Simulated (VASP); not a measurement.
# BeNi (Pm-3m) in VASP: a series of runs

The runs below take BeNi through elastic constants, with PBEsol, LDA.

Program: VASP 6.6.1. These are calculated values, not measurements. Logs are shortened: lines on timing, memory, paths and dates and some standing lists are left out, and cuts for length are marked.

## 1. The cell of the first run

It takes space group Pm-3m (No. 221, cubic). Conventional cell: a = 2.484 Å, b = 2.484 Å, c = 2.484 Å, α = 90.00°, β = 90.00°, γ = 90.00°. Within 2.8 Å of Be (site symmetry m-3m) lie 8 Ni at 2.15 Å and 6 Be at 2.48 Å. Ni (site symmetry m-3m) has 8 Be at 2.15 Å and 6 Ni at 2.48 Å within 2.8 Å.

## 2. Elastic constants, PBEsol

INCAR

```
SYSTEM = BeNi
ALGO     = Normal         ! electronic algorithm
EDIFF    = 1E-8           ! SCF threshold, eV
ENCUT    = 600            ! plane-wave cutoff, eV
GGA      = PS             ! functional
IBRION   = 6              ! ionic algorithm
ISIF     = 3              ! what is computed and relaxed
ISMEAR   = -1             ! smearing method
LASPH    = .True.         ! aspherical terms in the spheres
LCHARG   = .True.         ! write CHGCAR
LREAL    = .False.        ! projectors in reciprocal space
LWAVE    = .False.        ! write WAVECAR
NBANDS   = 13             ! bands
NELM     = 60             ! most SCF steps
NFREE    = 2            
NSW      = 1              ! ionic steps
POTIM    = 0.015          ! step
PREC     = Accurate       ! precision mode
SIGMA    = 0.1            ! smearing width, eV
```

KPOINTS

```
k-points
0
Gamma
  18 18 18
  0 0 0
```

POSCAR

```
BeNi
1.0
    2.4835634393      0.0000000000      0.0000000000
    0.0000000000      2.4835634393      0.0000000000
    0.0000000000      0.0000000000      2.4835634393
Be Ni
1 1
Direct
    0.0000000000      0.0000000000      0.0000000000
    0.5000000000      0.5000000000      0.5000000000
```

Potentials or basis: VASP PAW PBE potentials, release 64 (Be, Ni).

On the command line:

```
cat potpaw_PBE.64/Be/POTCAR potpaw_PBE.64/Ni/POTCAR > POTCAR
mpirun -np 1 vasp_std > vasp.out
```

OUTCAR:

```text
SYSTEM = BeNi
   EDIFF = 1E-8
   ENCUT = 600
   GGA = PS
   IBRION = 6
   ISIF = 3
   ISMEAR = -1
   LASPH = .True.
   LREAL = .False.
   NELM = 60
   NFREE = 2
   NSW = 1
   POTIM = 0.015
   PREC = Accurate

 ion  position               nearest neighbor table
   1  0.000  0.000  0.000-   2 2.15   2 2.15   2 2.15   2 2.15   2 2.15   2 2.15   2 2.15   2 2.15

   2  0.500  0.500  0.500-   1 2.15   1 2.15   1 2.15   1 2.15   1 2.15   1 2.15   1 2.15   1 2.15

  LATTYP: Found a simple cubic cell.
 ALAT       =     2.4835634393

  Lattice vectors:

 A1 = (   2.4835634393,   0.0000000000,   0.0000000000)
 A2 = (   0.0000000000,   2.4835634393,   0.0000000000)
 A3 = (   0.0000000000,   0.0000000000,   2.4835634393)

Analysis of symmetry for initial positions (statically):
=====================================================================
 Subroutine PRICEL returns:
 Original cell was already a primitive cell.

 Routine SETGRP: Setting up the symmetry group for a
 simple cubic supercell.

 Subroutine GETGRP returns: Found 48 space group operations
 (whereof 48 operations were pure point group operations)
 out of a pool of 48 trial point group operations.

The static configuration has the point symmetry O_h .

Analysis of symmetry for dynamics (positions and initial velocities):
=====================================================================
 Subroutine PRICEL returns:
 Original cell was already a primitive cell.

 Routine SETGRP: Setting up the symmetry group for a
 simple cubic supercell.

 Subroutine GETGRP returns: Found 48 space group operations
 (whereof 48 operations were pure point group operations)
 out of a pool of 48 trial point group operations.

The dynamic configuration has the point symmetry O_h .

 Subroutine INISYM returns: Found 48 space group operations
 (whereof 48 operations are pure point group operations),
 and found     1 'primitive' translations

----------------------------------------------------------------------------------------

                                     Primitive cell

  volume of cell :      15.3188

  direct lattice vectors                    reciprocal lattice vectors
     2.483563439  0.000000000  0.000000000     0.402647254  0.000000000  0.000000000
     0.000000000  2.483563439  0.000000000     0.000000000  0.402647254  0.000000000
     0.000000000  0.000000000  2.483563439     0.000000000  0.000000000  0.402647254

  length of vectors
     2.483563439  2.483563439  2.483563439     0.402647254  0.402647254  0.402647254

  position of ions in fractional coordinates (direct lattice)
     0.000000000  0.000000000  0.000000000
     0.500000000  0.500000000  0.500000000

  ion indices of the primitive-cell ions
   primitive index   ion index
                 1           1
                 2           2

----------------------------------------------------------------------------------------

 KPOINTS: k-points

Automatic generation of k-mesh.
 Grid dimensions read from file:
 generate k-points for:   18   18   18

 Generating k-lattice:

  Cartesian coordinates                     Fractional coordinates (reciprocal lattice)
     0.022369292  0.000000000  0.000000000     0.055555556  0.000000000  0.000000000
[... 113 lines left out ...]
  Direction    XX          YY          ZZ          XY          YZ          ZX
  --------------------------------------------------------------------------------------
  -------------------------------------------------------------------------------------
  Total        2.8785204      2.8785204      2.8785204     -0.0000000     -0.0000000      0.0000000
  in kB      301.0607379    301.0607379    301.0607379     -0.0000000     -0.0000000      0.0000000
  external PRESSURE =     301.0607379 kB  Pullay stress =       0.0000000 kB
[... 89 lines left out ...]
  FREE ENERGIE OF THE ION-ELECTRON SYSTEM (eV)
  ---------------------------------------------------
  free  energy   TOTEN  =       -10.9177669110 eV

  energy  without entropy=      -10.8938386666  energy(sigma->0) =      -10.90580279

[... ionic steps 4 to 14 ...]

--------------------------------------- Ionic step       15  -------------------------------------------

 number of electron      11.9999994 magnetization

------------------------ aborting loop because EDIFF is reached ----------------------------------------
[... 67 lines left out ...]
--------------------------------------- Ionic step       17  -------------------------------------------

 number of electron      11.9999993 magnetization

 Free energy of the ion-electron system (eV)
  ---------------------------------------------------
  ext. energy  EPLUGINS =         0.00000000
  ---------------------------------------------------
  free energy    TOTEN  =       -10.96438003 eV

  energy without entropy =      -10.93969277  energy(sigma->0) =      -10.95203640

 E-fermi :  10.8319     XC(G=0): -13.2609

 val. band max:       10.8175530343   @ k =   0.5000   0.2222   0.0556
 cond. band min:      10.8415678899   @ k =   0.1667   0.0000   0.5000
 fundamental gap:      0.0240148555
 Fermi energy:        10.8319376655

 k-point     1 :       0.0000    0.0000    0.0000
  band No.  band energies     occupation
      1      -0.5063      2.00000
      2       6.4938      2.00000
      3       6.4940      2.00000
      4       9.2867      2.00000
      5       9.2868      2.00000
      6       9.2868      2.00000
      7      18.2902      0.00000
      8      18.2902      0.00000
      9      18.2928      0.00000
     10      26.1806      0.00000
     11      26.1830      0.00000
     12      34.6124      0.00000
     13      42.1291      0.00000
[... 354 lines left out ...]
  band No.  band energies     occupation
      1       1.9662      2.00000
      2       6.3626      2.00000
      3       6.9511      2.00000
      4       8.2016      2.00000
      5       8.3472      2.00000
      6       9.2434      2.00000
      7      12.2654      0.00000
      8      20.1005      0.00000
      9      21.8484      0.00000
     10      27.6866      0.00000
     11      29.0089      0.00000
     12      32.3214      0.00000
     13      32.7540      0.00000

 [... further k-points ...]

------------------------ aborting loop because EDIFF is reached ----------------------------------------

  FORCE on cell =-STRESS in cart. coord.  units (eV):
  Direction    XX          YY          ZZ          XY          YZ          ZX
  --------------------------------------------------------------------------------------
  -------------------------------------------------------------------------------------
  Total        2.8783171      2.8824184      2.8824184      0.0000000      0.0000000      0.0000000
  in kB      301.0394723    301.4684287    301.4684287      0.0000000      0.0000000      0.0000000
  external PRESSURE =     301.3254432 kB  Pullay stress =       0.0000000 kB
[... 17 lines left out ...]
  FREE ENERGIE OF THE ION-ELECTRON SYSTEM (eV)
  ---------------------------------------------------
  free  energy   TOTEN  =       -10.9643800290 eV

  energy  without entropy=      -10.9396927714  energy(sigma->0) =      -10.95203640

 INTERNAL STRAIN TENSORS FROM STRAINED CELLS
 ============================================

 INTERNAL STRAIN TENSOR FOR ION    1 for displacements in x,y,z  (eV/Angst):
          X           Y           Z          XY          YZ          ZX
  --------------------------------------------------------------------------------
  x     0.00000     0.00000     0.00000     0.00000     0.00000    -0.00000
  y     0.00000     0.00000     0.00000     0.00000     0.00000     0.00000
  z     0.00000     0.00000     0.00000     0.00000     0.00000     0.00000

 INTERNAL STRAIN TENSORS FROM DISPLACED ATOMS
 ============================================

 INTERNAL STRAIN TENSOR FOR ION    1 for displacements in x,y,z  (eV/Angst):
          X           Y           Z          XY          YZ          ZX
  --------------------------------------------------------------------------------
  x     0.00000     0.00000     0.00000     0.00000     0.00000     0.00000
  y     0.00000     0.00000     0.00000     0.00000     0.00000     0.00000
  z     0.00000     0.00000     0.00000     0.00000     0.00000     0.00000

 INTERNAL STRAIN TENSOR FOR ION    2 for displacements in x,y,z  (eV/Angst):
          X           Y           Z          XY          YZ          ZX
  --------------------------------------------------------------------------------
  x     0.00000     0.00000     0.00000     0.00000     0.00000     0.00000
  y     0.00000     0.00000     0.00000     0.00000     0.00000     0.00000
  z     0.00000     0.00000     0.00000     0.00000     0.00000     0.00000

 Eigenvectors and eigenvalues of the dynamical matrix
 ----------------------------------------------------

   1 f  =   17.902508 THz   112.484778 2PiTHz  597.163402 cm-1    74.038792 meV
             X         Y         Z           dx          dy          dz
      0.000000  0.000000  0.000000     0.931026    0.000000   -0.000000
      1.241782  1.241782  1.241782    -0.364952   -0.000000    0.000000
[... 21 lines left out ...]
   6 f/i=    0.001705 THz     0.010714 2PiTHz    0.056878 cm-1     0.007052 meV
             X         Y         Z           dx          dy          dz
      0.000000  0.000000  0.000000     0.053667    0.306180   -0.191217
      1.241782  1.241782  1.241782     0.136909    0.781092   -0.487813

--------------------------------------------------------------------------------------------------------

 ELASTIC MODULI CONTR FROM IONIC RELAXATION (kBar)
 Direction    XX          YY          ZZ          XY          YZ          ZX
 --------------------------------------------------------------------------------
 XX           0.0000      0.0000      0.0000      0.0000      0.0000      0.0000
 YY           0.0000      0.0000      0.0000      0.0000      0.0000      0.0000
 ZZ           0.0000      0.0000      0.0000      0.0000      0.0000      0.0000
 XY           0.0000      0.0000      0.0000      0.0000      0.0000      0.0000
 YZ           0.0000      0.0000      0.0000      0.0000      0.0000      0.0000
 ZX           0.0000      0.0000      0.0000      0.0000      0.0000      0.0000
 --------------------------------------------------------------------------------

 TOTAL ELASTIC MODULI (kBar)
 Direction    XX          YY          ZZ          XY          YZ          ZX
 --------------------------------------------------------------------------------
 XX        3756.1765   2403.5544   2403.5544     -0.0000     -0.0000     -0.0000
 YY        2403.5544   3756.1765   2403.5544     -0.0000     -0.0000      0.0000
 ZZ        2403.5544   2403.5544   3756.1765      0.0000      0.0000      0.0000
 XY          -0.0000     -0.0000      0.0000   2029.8984      0.0000      0.0000
 YZ          -0.0000     -0.0000      0.0000      0.0000   2029.8984      0.0000
 ZX          -0.0000      0.0000      0.0000      0.0000      0.0000   2029.8984
 --------------------------------------------------------------------------------
```

Wall time 14 min (1 thread of Intel Xeon 6975P-C (Granite Rapids), shared host); peak memory 0.77 GiB.

Results:

```yaml
Elastic_constants_C11_C12_C44: 406, 270, 203 GPa
Voigt_bulk_modulus: 316 GPa
Highest_phonon_frequency_at_Γ: 597 cm⁻¹
```

Phonon frequencies in cm⁻¹ (negative: imaginary):
```
              q point        frequencies
(0.000, 0.000, 0.000)  0 0 0 597 597 597
```

Elastic tensor in Voigt notation (GPa, in the Cartesian axes of the cell as first typed):
```
406 270 270   0   0   0
270 406 270   0   0   0
270 270 406   0   0   0
  0   0   0 203   0   0
  0   0   0   0 203   0
  0   0   0   0   0 203
```

Clamped-ion elastic tensor (GPa):
```
406 270 270   0   0   0
270 406 270   0   0   0
270 270 406   0   0   0
  0   0   0 203   0   0
  0   0   0   0 203   0
  0   0   0   0   0 203
```

On the elastic constants: the cell is under a pressure of 30.1 GPa, the mean of the first three numbers on OUTCAR's first "in kB" line. By convention, VASP's IBRION = 6 tables give the curvature of the energy in logarithmic strain, while the moduli and stability follow from the slopes of stress against strain. In a stressed cell the two differ by the pressure in the nine constants of the upper-left block (C11, C12, …, C33). So 30.1 GPa was added to those nine, and the others, such as C44, are unchanged. That makes C11 406 GPa in place of 376, and the Voigt bulk modulus 316 GPa in place of 285. The table in the OUTCAR excerpt is as VASP printed it.

Caveat: the cell is under stress, which shifts elastic constants; the PAW data sets were made with another functional, which shifts forces and pressure a little.

## 3. Elastic constants, LDA

INCAR

```
PREC     = Accurate       # precision mode
ENCUT    = 600            # plane-wave cutoff, eV
EDIFF    = 1E-8           # SCF threshold, eV
ISMEAR   = -1             # smearing method
SIGMA    = 0.1            # smearing width, eV
LREAL    = False          # projectors in reciprocal space
LASPH    = True           # aspherical terms in the spheres
NELM     = 60             # most SCF steps
ALGO     = Normal         # electronic algorithm
ISIF     = 3              # what is computed and relaxed
LWAVE    = False          # write WAVECAR
LCHARG   = False          # write CHGCAR
GGA      = CA             # functional
IBRION   = 6              # ionic algorithm
NFREE    = 2            
POTIM    = 0.015          # step
NSW      = 1              # ionic steps
```

KPOINTS

```
Automatic mesh
0
Gamma
  18 18 18
```

POSCAR is that of step 2.

Potentials or basis: VASP PAW LDA potentials, release 64 (Be, Ni).

On the command line:

```
cat potpaw_LDA.64/Be/POTCAR potpaw_LDA.64/Ni/POTCAR > POTCAR
mpirun -np 1 vasp_std > vasp.out
```

It took 9.9 min on 1 thread of Intel Xeon 6975P-C (Granite Rapids), shared host; peak memory 0.67 GiB.

Results (log left out):

- Elastic constants C11, C12, C44: 385, 260, 194 GPa
- Voigt bulk modulus: 302 GPa
- Highest phonon frequency at Γ: 580 cm⁻¹

Phonon frequencies in cm⁻¹ (negative: imaginary):
| q point | frequencies |
| --- | --- |
| (0.000, 0.000, 0.000) | 0 0 0 580 580 580 |

Elastic tensor in Voigt notation (GPa, in the Cartesian axes of the cell as first typed):
```
385 260 260   0   0   0
260 385 260   0   0   0
260 260 385   0   0   0
  0   0   0 194   0   0
  0   0   0   0 194   0
  0   0   0   0   0 194
```

Clamped-ion elastic tensor (GPa):
```
385 260 260   0   0   0
260 385 260   0   0   0
260 260 385   0   0   0
  0   0   0 194   0   0
  0   0   0   0 194   0
  0   0   0   0   0 194
```

On the elastic constants: here the cell is under a pressure of 22.3 GPa, so 22.3 GPa was added to the nine constants of the upper-left block (C11, C12, …, C33). That makes C11 385 GPa in place of 363, and the Voigt bulk modulus 302 GPa in place of 280.

Caveat: the cell is under stress, which shifts elastic constants.
